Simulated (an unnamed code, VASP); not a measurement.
# InSb: VASP beside the unnamed code, part 2 of 2

One calculation is typed for both programs; each brings its own data sets and cutoff. How far apart do they land?

VASP 6.6.1 and the unnamed code.

So far. Step 2 (VASP: single point, LDA): The run ends at a pressure of -0.46 GPa. Step 3 (unnamed code: single point, LDA): The run ends at a pressure of -0.53 GPa.

### Step 6. VASP: band structure, LDA (continued)

Level of this step: LDA; plane waves and PAW (In_d, Sb) (VASP).

Numbers of over 12 decimals in the logs are rounded to 6 here.

Parts of OUTCAR (step 6):

```text
  Total        0.0968161     -0.3104987     -0.4560042      0.0572876      0.2825924     -0.3313760
  in kB        2.2822065     -7.3192635    -10.7492069      1.3504168      6.6614393     -7.8113944
  external PRESSURE =      -5.2620880 kB  Pullay stress =       0.0000000 kB

 POSITION                                       TOTAL-FORCE (eV/Angst)
 -----------------------------------------------------------------------------------
      0.00000      0.00000      0.00000        -0.102406      0.118385     -0.014986
      1.58586      1.61938      1.65216         0.102406     -0.118385      0.014986
 -----------------------------------------------------------------------------------
    total drift:                                0.000464     -0.000471      0.000161

  FREE ENERGIE OF THE ION-ELECTRON SYSTEM (eV)
  ---------------------------------------------------
  free  energy   TOTEN  =        -8.2026013062 eV

  energy  without entropy=       -8.2023153428  energy(sigma->0) =       -8.20245832

[... 3 further parts left out ...]
[key lines of the parts left out:]
E-fermi :   5.0016
```

The path and its labels are those of the sheared lattice, so a letter need not mean the same point as in the unstrained cell.

### Step 7. The unnamed code: band structure, LDA

The same cell, functional (in two slightly different forms), mesh and smearing now go to the unnamed code, which takes its cutoff from its data sets.

The cell comes out of the VASP series on this material, whose earlier steps may have relaxed, scaled or displaced it; both programs get it as it stands.

Contents of input.yaml:

```yaml
crystal:
  lattice:
    - [0.021099, 3.244282, 3.277684]
    - [3.177246, -0.029062, 3.327845]
    - [3.145083, 3.26228, 0.0031]
  atoms:
    - { symbol: In, position: [0.0, 0.0, 0.0] }
    - { symbol: Sb, position: [0.25, 0.25, 0.25] }
hamiltonian:
  xc: lda
  pseudopotentials: { kind: paw }
kpoints:
  mp_grid: { grid: [10, 10, 10] }
  band_path:
    path:
      - [0.0, 0.5, 0.0]
      - [0.0, 0.4, 0.0]
      - [0.0, 0.26667, 0.0]
      - [0.0, 0.13333, 0.0]
      - [0.0, 0.0, 0.0]
      - [-0.1, -0.1, -0.1]
      - [-0.2, -0.2, -0.2]
      - [-0.33333, -0.33333, -0.33333]
      - [-0.46667, -0.46667, -0.46667]
      - [-0.43333, 0.0, -0.43333]
      - [-0.3, 0.0, -0.3]
      - [-0.16667, 0.0, -0.16667]
      - [-0.06667, 0.0, -0.06667]
      - [-0.03333, 0.0, -0.03333]
      - [0.0, 0.0, 0.03333]
      - [0.0, 0.0, 0.16667]
      - [0.0, 0.0, 0.3]
      - [0.0, 0.0, 0.43333]
      - [0.0, 0.46667, 0.46667]
      - [0.0, 0.36667, 0.36667]
      - [0.0, 0.23333, 0.23333]
      - [0.0, 0.1, 0.1]
      - [0.0, 0.0, 0.0]
      - [-0.13333, -0.13333, 0.0]
      - [-0.26667, -0.26667, 0.0]
      - [-0.36667, -0.36667, 0.0]
      - [-0.5, -0.5, 0.0]
      - [-0.4, 0.0, 0.0]
      - [-0.26667, 0.0, 0.0]
      - [-0.13333, 0.0, 0.0]
      - [0.0, 0.0, 0.0]
    npoints: 1
scf:
  occupations: { method: fermi_dirac, width: 0.05 }
  n_extra_bands: 7
output:
  forces: true
  stress: true
  eigenvalues: true
  write_density: true
  write_potential: true
  elf: true
  volumetric_format: npy
```

Command:

```bash
$ dft run input.yaml --threads 2 --pin off --max-ram 4608MiB --backend cpu --events-out ev --progress --plain --runs-dir out
```

The program printed:

```text
[...]
Crystal: 2 atoms, lattice volume = 67.968 Å³
Basis set: ecut = 420 eV, 1337 PW (Γ)
Bands: 21, of which v1, the nominal top of the filled ones, is band 14 counted from 1 (13 counted from 0)
Symmetry: 1 space group operations
[...]
k-points: 504 of 1000 (time reversal used)
[...]
k-point 0: bands = [... 10 lower, -3.7318, 6.6219, 6.9693, 7.0327, 7.1988, 9.8764, 10.0172, 10.1440, ... 3 higher]
  k-point 1: bands = [... 10 lower, -3.6399, 5.4709, 6.8533, 6.9832, 7.7719, 10.0211, 10.2641, 10.3212, ... 3 higher]
  k-point 2: bands = [... 10 lower, -3.3749, 4.0548, 6.5268, 6.7037, 7.8774, 10.4156, 10.6750, 11.1462, ... 3 higher]
  k-point 503: bands = [... 10 lower, -2.3677, 1.3881, 5.9318, 6.1808, 7.4398, 10.6953, 11.0742, 13.0523, ... 3 higher]
[key lines of the parts left out:]
SCF converged after 6 iterations
Free energy (F): -11793.144233 eV
Fermi energy:    7.174083 eV
P = ⅓ Tr σ = -0.5873 GPa (-5.873 kbar)
```

Run time: 82 s. Hardware: 2 threads of Arm Neoverse N1, shared host; peak memory 0.9 GiB; 2.7 min of CPU time.

### Step 8. Differences

The two programs side by side:

| quantity | unnamed code | VASP | difference |
| --- | --- | --- | --- |
| pressure (GPa) | -0.59 | -0.53 | -0.06 |
| gap over the path points (eV) | 0.057 | 0.057 | 0.000 |

Forces (eV/Å; atoms numbered as in POSCAR):

| atom | unnamed code x, y, z | VASP x, y, z |
| --- | --- | --- |
| In1 | -0.100, 0.116, -0.015 | -0.102, 0.118, -0.015 |
| Sb2 | 0.100, -0.116, 0.015 | 0.102, -0.118, 0.015 |

Levels at points of the path, from each program's valence-band top (eV; 4 filled, then empty):

| k (reciprocal lattice) | unnamed code | VASP |
| --- | --- | --- |
| 0.000 0.500 0.000 | -9.58 -5.72 -1.15 -0.88 0.41 3.68 3.88 | -9.55 -5.72 -1.16 -0.89 0.43 3.65 3.84 |
| 0.000 0.400 0.000 | -9.77 -5.34 -1.08 -0.82 0.47 3.70 3.86 | -9.73 -5.34 -1.09 -0.82 0.48 3.67 3.83 |
| 0.000 0.267 0.000 | -10.29 -4.00 -0.78 -0.56 0.69 3.63 3.67 | -10.26 -3.99 -0.79 -0.57 0.71 3.60 3.65 |
| 0.000 0.133 0.000 | -10.72 -2.19 -0.36 -0.20 0.78 3.07 3.23 | -10.69 -2.17 -0.36 -0.20 0.81 3.05 3.21 |
| 0.000 0.000 0.000 | -10.87 -0.52 -0.17 -0.11 0.06 2.73 2.88 | -10.85 -0.46 -0.17 -0.11 0.06 2.71 2.85 |
| -0.100 -0.100 -0.100 | -10.78 -1.68 -0.30 -0.14 0.64 2.96 3.01 | -10.76 -1.65 -0.30 -0.14 0.66 2.94 2.99 |
| -0.200 -0.200 -0.200 | -10.52 -3.10 -0.62 -0.43 0.74 3.35 3.52 | -10.49 -3.08 -0.62 -0.43 0.76 3.33 3.50 |
| -0.333 -0.333 -0.333 | -9.98 -4.76 -1.01 -0.78 0.47 3.58 3.89 | -9.95 -4.75 -1.01 -0.79 0.49 3.55 3.86 |
| -0.467 -0.467 -0.467 | -9.53 -5.71 -1.20 -0.95 0.30 3.56 3.93 | -9.50 -5.71 -1.21 -0.96 0.32 3.53 3.90 |
| -0.433 0.000 -0.433 | -9.09 -5.86 -2.29 -2.16 1.12 1.49 7.25 | -9.05 -5.85 -2.30 -2.17 1.11 1.48 7.21 |

The forces differ by 1.7 meV/Å r.m.s., which is 1.9 % of the r.m.s. force of 0.09 eV/Å (both taken over all components). Among the levels compared (up to four filled and three empty ones at each point), filled levels agree within 57 meV and empty ones within 47 meV. The unnamed code's pressure holds a Pulay correction of 0.03 GPa; VASP's holds none.

### Step 9. Results

```
difference in pressure (single point, LDA)                   : -0.064 GPa
difference in gap over the path points (band structure, LDA) : -3.0e-4 eV
```

In words: The difference in pressure is -0.064 GPa (single point, LDA), within the 1 GPa picked in this series as the mark of a large difference. For single point, LDA: no further run halves the difference in pressure; only the unnamed code's side was varied. The all-electron run, which needs no data set, lies 0.050 GPa from VASP and 0.014 GPa from the unnamed code's PAW result, so it sides with the unnamed code. Differences of this kind measure data sets and numerical settings, not the functional's error against experiment.

[Lines on the potential files, build, host, timing and source positions are cut from VASP's logs without a mark.]

[Logs are printed without paths, hosts, clocks, repeated set-up lines and the standing remarks that a program may print on its own settings, such as how far it seeks lower states.]

[Hosts, paths, dates, database ids (printed as entryN), source tags and the programs' standing remarks are cut or masked in the printed files.]
